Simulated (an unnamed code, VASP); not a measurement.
# BeSe: VASP beside the unnamed code

Aim: how closely do two programs agree when they are given the same cell, functional and k mesh? The cell is taken from a series of runs on this material, whose earlier steps may have relaxed, scaled, displaced or heated it; both programs get it as it stands.

Method: plane waves, with VASP 6.6.1 beside it; PBEsol with D3(BJ), in the unnamed code.

**1. The starting structure**

It takes space group F-43m (No. 216, cubic). Conventional cell: a = 5.070 Å, b = 5.070 Å, c = 5.070 Å, α = 90.00°, β = 90.00°, γ = 90.00°. Nearest to Be lie 4 Se at 2.20 Å. Nearest to Se lie 4 Be at 2.20 Å. Farther neighbours and most contacts between anions are not listed.

**2. The unnamed code: relaxation of cell and atoms, PBEsol with D3(BJ)**

The unnamed code runs on its default PAW (the set named soft_2) files.

The relaxed volume is the usual yardstick between codes: in a stiff, nearly cubic crystal its relative difference is about their pressure difference at one cell divided by the bulk modulus.

The input, input.yaml:

```yaml
crystal:
  lattice:
    - [0.0, 2.535, 2.535]
    - [2.535, 0.0, 2.535]
    - [2.535, 2.535, 0.0]
  atoms:
    - { symbol: Be, position: [0.0, 0.0, 0.0] }
    - { symbol: Se, position: [0.25, 0.25, 0.25] }
kpoints:
  mp_grid: { grid: [8, 8, 8] }
hamiltonian:
  xc: pbesol
  dispersion: d3bj
scf:
  occupations: { method: gaussian, width: 0.02 }
output:
  forces: true
  stress: true
  eigenvalues: true
relax:
  adjacent_minimum: "off"
  f_tol: 0.005
  max_steps: 60
  cell: { stress_tol: 0.03 }
```

Command:

```sh
$ dft run input.yaml --threads 4 --pin off --max-ram 8192MiB --backend cpu --events-out ev --progress --plain --runs-dir out
```

Numbers of over 12 decimals in the logs are rounded to 6 here.

What it wrote:

```text
Engine: dft, aarch64-unknown-linux-gnu
Pseudopotentials: kind: paw
Pseudopotential: Be, paw, valence charge 2, recommended cutoff 420 eV (normal), Be.paw
Pseudopotential: Se, paw, valence charge 16, recommended cutoff 420 eV (normal), Se.paw
Functional definition: PBEsol
  exchange = pbesol_x
  correlation = pbesol_c
Crystal: 2 atoms, lattice volume = 32.581 Å³
Basis set: ecut = 420 eV, 609 PW (Γ), exchange–correlation on 48×48×48 points (8 copies of the dense FFT grid, shifted against one another)
Bands: 13, of which v1, the nominal top of the filled ones, is band 9 counted from 1 (8 counted from 0)
Symmetry: 24 space group operations
Space group: F-43m (ITA 216), of the structure as read, at distance tolerance 3.2e-5 Å
k-points: 29 of 512 (time reversal used)
Non-local potential: Be, projectors of the file, l = 0: 2, l = 1: 2, l = 2: 1
Non-local potential: Se, projectors of the file, l = 0: 2, l = 1: 2, l = 2: 3, l = 3: 1
PAW form: soft (Blöchl's): semilocal exchange-correlation on the pseudo side does not see the compensation charge
PAW frozen core: Be, regenerated for the run's functional, and the local potential with it (the file was generated under x = pbe(κ = 0.804, μ = 0.219515), c = pbe(β = 0.066725))
PAW frozen core: Se, regenerated for the run's functional, and the local potential with it (the file was generated under x = pbe(κ = 0.804, μ = 0.219515), c = pbe(β = 0.066725))
PAW one-centre angular grid: Be, 110 points (default); XC on 64 Gauss nodes
PAW one-centre angular grid: Se, 590 points (default); XC on 64 Gauss nodes
Initial density: superposition of atomic densities (neutral atoms: chi_scale 0, normalization atom), corrected by the library's trained network
Initial wavefunctions: pseudopotential atomic-orbital guess
Functional: x = pbesol(κ = 0.804, μ = 0.123457), c = pbesol(β = 0.046)
SCF iter   1: F=—  HF=-5516.694310 eV  |F-HF|=—  |Δ(HF+E_count)|=         —  Δρ=2.17e-3  dr2=2.16e-3  ethr=1.77e-3  ⟨swp⟩=6.5  Hψ=2336  notcnv=0
preconditioner: auto → none  [insulator: Δε(μ)=2.376 eV  Ē_g=12.366 eV  σ=0.020 eV  W_gap=1.00  n_scr=8 (ndim 8)  ℏωp=18.4 eV  f_vac=0.008  D(μ)=0.00/eV (n_scr^D=0)  ε∞_Penn≈3.2]
SCF iter   2: F=—  HF=-5516.693539 eV  |F-HF|=—  |Δ(HF+E_count)|=   7.71e-4  Δρ=8.60e-4  dr2=2.86e-4  ethr=1.20e-5  ⟨swp⟩=2.9  Hψ=961  notcnv=0
SCF iter   3: F=—  HF=-5516.693536 eV  |F-HF|=—  |Δ(HF+E_count)|=   3.79e-6  Δρ=2.75e-4  dr2=1.82e-5  ethr=1.59e-6  ⟨swp⟩=2.0  Hψ=493  notcnv=0
SCF iter   4: F=—  HF=-5516.693540 eV  |F-HF|=—  |Δ(HF+E_count)|=   4.73e-6  Δρ=8.45e-5  dr2=1.73e-6  ethr=1.01e-7  ⟨swp⟩=2.0  Hψ=636  notcnv=0
SCF iter   5: F=—  HF=-5516.693541 eV  |F-HF|=—  |Δ(HF+E_count)|=   6.50e-7  Δρ=2.23e-5  dr2=1.39e-7  ethr=9.60e-9  ⟨swp⟩=2.7  Hψ=560  notcnv=0
SCF iter   6: F=-5516.693541 eV  HF=-5516.693541 eV  |F-HF|=1.37e-9  |Δ(HF+E_count)|=   4.70e-8  Δρ=2.51e-6  dr2=2.58e-9  ethr=5.56e-10  ⟨swp⟩=4.1  Hψ=1192  notcnv=0
SCF 1 converged in 6 iterations: F = -5516.693541 eV  dr2 = 2.58e-9
  greatest PAW one-centre occupation: 1.000 electrons in one spin orbital (limit 2), on the Se atom at site 1 (counted from 0), in its partial waves of l = 2
relax step   1: F+E_penalty+E_count = -5516.69354096 eV  Δ(F+E_penalty+E_count) = +0.000e0 eV  max|allowed force component| = 1.712e-16 eV/Å  Δτ_max = 0.0000 Å  P = +0.292 GPa  Ω = 32.581 Å³  (6 SCF iters, dr2 threshold 1.00e-7 eV, accepted)
[...]
relax step   2: F+E_penalty+E_count = -5516.69362919 eV  Δ(F+E_penalty+E_count) = -8.823e-5 eV  max|allowed force component| = 8.963e-17 eV/Å  Δτ_max = 0.0000 Å  P = +0.069 GPa  Ω = 32.666 Å³  energy of the carried Pulay correction = -8.001e-6 eV  (3 SCF iters, dr2 threshold 2.00e-7 eV, accepted)
[...]
relax step   3: F+E_penalty+E_count = -5516.69363253 eV  Δ(F+E_penalty+E_count) = -3.336e-6 eV  max|allowed force component| = 6.187e-17 eV/Å  Δτ_max = 0.0000 Å  P = +0.000 GPa  Ω = 32.693 Å³  energy of the carried Pulay correction = -1.050e-5 eV  (3 SCF iters, dr2 threshold 1.20e-8 eV, accepted)
[...]
relax step   4: F+E_penalty+E_count = -5516.69364268 eV  Δ(F+E_penalty+E_count) = -1.015e-5 eV  max|allowed force component| = 7.517e-17 eV/Å  Δτ_max = 0.0000 Å  P = +0.000 GPa  Ω = 32.693 Å³  stress off target by 4.78e-4 GPa  SCF on the basis re-selected at this cell (its energy is not comparable with the rows above)  (5 SCF iters)
basis re-selected at this cell: Δ(F+E_penalty+E_count) = -1.015e-5 eV, ΔP = +0.000 GPa vs the last step (what re-selecting the basis moved, of the pressure what is left beyond the Pulay correction that the steps carried, after the strain that the cell walked since its last selection, with what the two solves' SCF thresholds leave and, on support functions, any second-order correction that the steps lacked; it is no m [...]
SCF converged after 5 iterations
Free energy (F): -5516.693643 eV
Harris-Foulkes:  -5516.693643 eV  (|F-HF|=0.00e0)
Internal energy: -5516.693643 eV  (E = F + TS)
E sigma→0 (E₀):  -5516.693643 eV
Fermi energy:    8.624135 eV
--- Per-component energies (eV) ---
  E_band       = -377.774213
  E_kinetic    = 140.379253
  E_local      = -2486.675014  (includes V_loc(G=0)·N_el)
  E_nonlocal   = -588.911179
  E_hartree    = 1229.777502
  E_xc         = -123.578495
  E_vxc        = -119.791118  (∫ρ·V_xc dr)
  E_paw        = -1924.471456  (= ΣΔE_a)
  E_vpaw       = 217.669450  (= ΣTr[D̂ρ^β])
  E_aug_tail   = -0.000581  (compensation charges beyond the density's cutoff)
  E_ewald      = -1763.691552
  E_disp       = -0.540103  (pairwise vdW)
  E_core_change = 1.017982  (= ΣΔE_core)
  E_smearing   = -0.000000  (= −TS)
  E_closure    = -0.000000  (closes the sum)
  Σ components = -5516.693643   (vs F -5516.693643, Δ=0.00e0)
--- Forces (eV/Å), atoms counted from 1 ---
  atom   1  Be     0.00000000    -0.00000000    -0.00000000
  atom   2  Se    -0.00000000    -0.00000000    -0.00000000
  max |Σ_I F_I| component: 1.64e-16 eV/Å
--- Stress (GPa, compression-positive) ---
        0.000478       0.000000       0.000000
       -0.000000       0.000478       0.000000
        0.000000       0.000000       0.000478
  P = ⅓ Tr σ = 0.0005 GPa (0.005 kbar)
--- Band table (eV; the first three rows and the last of 29) ---
  k-point 0: bands = [... 5 lower, -6.6703, 7.4264, 7.4264, 7.4264, 11.9426, 12.4086, 12.4086, 12.4086]
  k-point 1: bands = [... 5 lower, -6.5069, 6.0457, 7.2000, 7.2000, 12.0446, 12.7778, 12.7778, 13.7139]
  k-point 2: bands = [... 5 lower, -6.0598, 3.8520, 6.7602, 6.7602, 11.9590, 13.3377, 13.3377, 15.9465]
  k-point 28: bands = [... 5 lower, -4.6776, 2.8502, 3.3629, 3.8989, 13.4888, 14.6321, 14.7249, 15.6696]
--- Relaxed structure (3 steps of the walk, 3 accepted, 1 SCFs on fresh bases) ---
  F+E_penalty+E_count = -5516.69364268 eV   max|allowed force component| = 7.517e-17 eV/Å   (the final SCF, on the basis selected at the relaxed cell)
  cell:  # Å, volume = 32.6932 Å³
    - [0, 2.537908, 2.537908]
    - [2.537908, 0, 2.537908]
    - [2.537908, 2.537908, 0]
  atoms:
    - { symbol: Be, position: [0, 0, 0] }
    - { symbol: Se, position: [0.25, 0.25, 0.25] }
```

Wall time 1.6 s (4 threads of Arm Neoverse V2, shared host); peak memory 0.32 GiB.

**3. VASP: relaxation of cell and atoms, PBEsol with D3(BJ)**

The same cell, functional, mesh and smearing now go to VASP, with its own data sets.

Lines of VASP's logs that name or quote its potential files are left out.

The input, INCAR:

```
PREC = Accurate
ENCUT = 600
EDIFF = 1E-6
ISMEAR = 0
SIGMA = 0.02
LREAL = False
LASPH = True
NELM = 60
ALGO = Normal
ISIF = 3
LWAVE = False
LCHARG = False
GGA = PS
IVDW = 12
IBRION = 2
NSW = 80
EDIFFG = -0.005
```

The input, POSCAR:

```
BeSe
1.0
    0.0000000000      2.5350000000      2.5350000000
    2.5350000000      0.0000000000      2.5350000000
    2.5350000000      2.5350000000      0.0000000000
Be Se
1 1
Direct
    0.0000000000      0.0000000000      0.0000000000
    0.2500000000      0.2500000000      0.2500000000
```

The input, KPOINTS:

```
Automatic mesh
0
Gamma
  8 8 8
```

The projector-augmented-wave data sets are Be and Se (PBE family, release 64).

Command:

```sh
$ mpirun -np 1 vasp_std > vasp.out
```

What it wrote:

```text
[banner, memory and clock lines left out]
POSCAR found type information on POSCAR BeSe
 POSCAR found :  2 types and       2 ions
|                                                                             |
|                                                                             |
|     You enforced a specific xc type in the INCAR file but a different       |
|     [... a line on the potential file left out ...]
|     I HOPE YOU KNOW WHAT YOU ARE DOING!                                     |
|                                                                             |

 LDA part: xc-table for (Slater+PW92), standard interpolation
 POSCAR, INCAR and KPOINTS ok, starting setup
 FFT: planning ... GRIDC
 FFT: planning ... GRID_SOFT
 FFT: planning ... GRID
 WAVECAR not read
 entering main loop
N       E                     dE             d eps       ncg     rms          rms(c)
DAV:   1     0.238766248511E+02    0.23877E+02   -0.38746E+03   464   0.921E+02
DAV:   2    -0.873158542389E+01   -0.32608E+02   -0.31394E+02   640   0.127E+02
DAV:   3    -0.959673873783E+01   -0.86515E+00   -0.86515E+00   608   0.262E+01
DAV:   4    -0.959873668248E+01   -0.19979E-02   -0.19979E-02   696   0.139E+00
DAV:   5    -0.959873776122E+01   -0.10787E-05   -0.10787E-05   616   0.262E-02    0.354E+00
DAV:   6    -0.948427444244E+01    0.11446E+00   -0.73057E-02   512   0.164E+00    0.217E+00
DAV:   7    -0.943648348664E+01    0.47791E-01   -0.12105E-01   632   0.212E+00    0.247E-01
DAV:   8    -0.943690917511E+01   -0.42569E-03   -0.13667E-03   512   0.314E-01    0.353E-02
DAV:   9    -0.943695904927E+01   -0.49874E-04   -0.51290E-05   664   0.635E-02    0.224E-02
DAV:  10    -0.943696479347E+01   -0.57442E-05   -0.10957E-05   560   0.218E-02    0.331E-03
DAV:  11    -0.943696502029E+01   -0.22683E-06   -0.17836E-06   512   0.790E-03
   1 F= -.99787799E+01 E0= -.99787799E+01  d E =-.997878E+01
       N       E                     dE             d eps       ncg     rms          rms(c)
DAV:   1    -0.944449150024E+01   -0.75267E-02   -0.44837E-02   488   0.133E+00    0.254E-01
DAV:   2    -0.944269554439E+01    0.17960E-02   -0.41381E-03   504   0.365E-01    0.892E-02
DAV:   3    -0.944240404167E+01    0.29150E-03   -0.13821E-03   528   0.205E-01    0.477E-02
DAV:   4    -0.944239182843E+01    0.12213E-04   -0.24707E-05   512   0.366E-02    0.253E-02
DAV:   5    -0.944238837990E+01    0.34485E-05   -0.82145E-06   576   0.191E-02    0.886E-03
DAV:   6    -0.944238842735E+01   -0.47450E-07   -0.10704E-07   232   0.299E-03
   2 F= -.99792142E+01 E0= -.99792142E+01  d E =-.434301E-03
       N       E                     dE             d eps       ncg     rms          rms(c)
DAV:   1    -0.944146116445E+01    0.92722E-03   -0.19992E-03   504   0.282E-01    0.543E-02
DAV:   2    -0.944138090086E+01    0.80264E-04   -0.18504E-04   488   0.767E-02    0.189E-02
DAV:   3    -0.944136845842E+01    0.12442E-04   -0.61943E-05   536   0.436E-02    0.104E-02
DAV:   4    -0.944136825026E+01    0.20817E-06   -0.10990E-06   304   0.776E-03
   3 F= -.99792469E+01 E0= -.99792469E+01  d E =-.466996E-03
[... lines that VASP prints between these steps are left out, but for these:]
 reached required accuracy - stopping structural energy minimisation
```

OUTCAR, selected parts (step 3):

```text
 ion  position               nearest neighbor table
   1  0.000  0.000  0.000-   2 2.20   2 2.20   2 2.20   2 2.20
   2  0.250  0.250  0.250-   1 2.20   1 2.20   1 2.20   1 2.20

----------------------------------------------------------------------------------------

  volume of cell :      32.5810

  direct lattice vectors                    reciprocal lattice vectors
     0.000000000  2.535000000  2.535000000    -0.197238659  0.197238659  0.197238659
     2.535000000  0.000000000  2.535000000     0.197238659 -0.197238659  0.197238659
     2.535000000  2.535000000  0.000000000     0.197238659  0.197238659 -0.197238659

 Following reciprocal coordinates:
            Coordinates               Weight
  0.000000  0.000000  0.000000      1.000000
  0.125000  0.000000  0.000000      8.000000
  0.250000  0.000000  0.000000      8.000000
  0.375000  0.000000  0.000000      8.000000
  0.500000  0.000000  0.000000      4.000000
  0.125000  0.125000  0.000000      6.000000
  0.250000  0.125000  0.000000     24.000000
  0.375000  0.125000  0.000000     24.000000
  0.500000  0.125000  0.000000     24.000000
 -0.375000  0.125000  0.000000     24.000000
 -0.250000  0.125000  0.000000     24.000000
 -0.125000  0.125000  0.000000     12.000000
  0.250000  0.250000  0.000000      6.000000
  0.375000  0.250000  0.000000     24.000000
  0.500000  0.250000  0.000000     24.000000
 -0.375000  0.250000  0.000000     24.000000
 -0.250000  0.250000  0.000000     12.000000
  0.375000  0.375000  0.000000      6.000000
  0.500000  0.375000  0.000000     24.000000
[...]
3       2.9694      2.00000
      4       2.9694      2.00000
      5       8.1477      0.00000
      6       9.5264      0.00000
      7       9.5264      0.00000
      8      12.1258      0.00000

 k-point     4 :       0.3750    0.0000    0.0000
  band No.  band energies     occupation
      1      -9.2722      2.00000
      2      -1.6721      2.00000
      3       2.6231      2.00000
      4       2.6231      2.00000
      5       8.0557      0.00000
      6       9.6112      0.00000
      7       9.6112      0.00000
      8      13.3839      0.00000

 k-point     5 :       0.5000    0.0000    0.0000
  band No.  band energies     occupation
      1      -8.9884      2.00000
      2      -2.3640      2.00000
      3       2.4977      2.00000
      4       2.4977      2.00000
      5       8.0189      0.00000
      6       9.5461      0.00000
      7       9.5461      0.00000
      8      13.5358      0.00000

 k-point     6 :       0.1250    0.1250    0.0000
  band No.  band energies     occupation
      1     -10.2202      2.00000
      2       2.4801      2.00000
      3       2.9759      2.00000
      4       2.9759      2.00000
      5       8.0439      0.00000
      6       9.5230      0.00000
      7       9.6178      0.00000
      8       9.6178      0.00000

 [... further k-points ...]

------------------------ aborting loop because EDIFF is reached ----------------------------------------

 Edisp (eV)   -0.53788

 E8    (eV) :    -0.3264

  FORCE on cell =-STRESS in cart. coord.  units (eV):
  Direction    XX          YY          ZZ          XY          YZ          ZX
  --------------------------------------------------------------------------------------
  augment    -4.39464    -4.39464    -4.39464    -0.00000    -0.00000    -0.00000
  -------------------------------------------------------------------------------------
  Total      -0.00104    -0.00104    -0.00104     0.00000     0.00000    -0.00000
  in kB      -0.05092    -0.05092    -0.05092     0.00000     0.00000    -0.00000
  external pressure =       -0.05 kB  Pullay stress =        0.00 kB

 VOLUME and BASIS-vectors are now :
 -----------------------------------------------------------------------------
  energy-cutoff  :      600.00
  volume of cell :       32.82
      direct lattice vectors                 reciprocal lattice vectors
    -0.000000000  2.541191399  2.541191399    -0.196758103  0.196758103  0.196758103
     2.541191399 -0.000000000  2.541191399     0.196758103 -0.196758103  0.196758103
     2.541191399  2.541191399 -0.000000000     0.196758103  0.196758103 -0.196758103

 POSITION                                       TOTAL-FORCE (eV/Angst)
 -----------------------------------------------------------------------------------
      0.00000      0.00000     -0.00000        -0.000000     -0.000000     -0.000000
      1.27060      1.27060      1.27060         0.000000      0.000000      0.000000
 -----------------------------------------------------------------------------------
    total drift:                                0.000000      0.000000      0.000000

  FREE ENERGIE OF THE ION-ELECTRON SYSTEM (eV)
  ---------------------------------------------------
  free  energy   TOTEN  =        -9.9792469096 eV

  energy  without entropy=       -9.9792469096  energy(sigma->0) =       -9.97924691

 reached required accuracy - stopping structural energy minimisation

[... 18 further parts left out ...]
```

CONTCAR:

```
BeSe
   1.00000000000000
    -0.0000000000000000    2.5411913993380710    2.5411913993380710
     2.5411913993380710   -0.0000000000000000    2.5411913993380710
     2.5411913993380710    2.5411913993380710   -0.0000000000000000
  Be              Se
     1     1
Direct
     0.0000000000000000    0.0000000000000000    0.0000000000000000
     0.2500000000000000    0.2500000000000000    0.2500000000000000
```

**4. Side by side**

Known differences besides the potentials themselves: the data sets hold 18 valence electrons in the unnamed code (on its default PAW (the set named soft_2) files) and 8 in VASP; the cutoff is 420 eV in the unnamed code and 600 eV in VASP; the unnamed code makes its cores anew for this functional, VASP keeps those of its PBE data sets; the unnamed code adds a Pulay correction to the stress that steers its cell, VASP none. Total energies have different zeros and are not compared.

Compared:

```csv
quantity,unnamed code,VASP,difference
volume (Å³),32.69,32.82,-0.39 %
"edge a after relaxation, in the typed setting (Å)",3.589,3.594,-0.13 %
```

**5. Results**

```json
{"difference in volume (relaxation of cell and atoms, PBEsol with D3(BJ))": "-0.39 %"}
```

The difference in volume is -0.39 % (relaxation of cell and atoms, PBEsol with D3(BJ)), within the 1.2 % picked in this series as the mark of a large difference, as far as the stopping tolerances let one tell. The data sets hold unlike numbers of valence electrons (18 in the unnamed code and 8 in VASP), so part of the differences may come from the potentials. How closely two codes agree says nothing of how well the functional describes the real material.

[Lines on the potential files, build, host, timing and source positions are cut from VASP's logs without a mark.]

[Logs are printed without paths, hosts, clocks, repeated set-up lines and the standing remarks that a program may print on its own settings, such as how far it seeks lower states.]

[Hosts, paths, dates, database ids (printed as entryN), source tags and the programs' standing remarks are cut or masked in the printed files.]

[VASP runs that did not converge can be left out without a line of their own.]
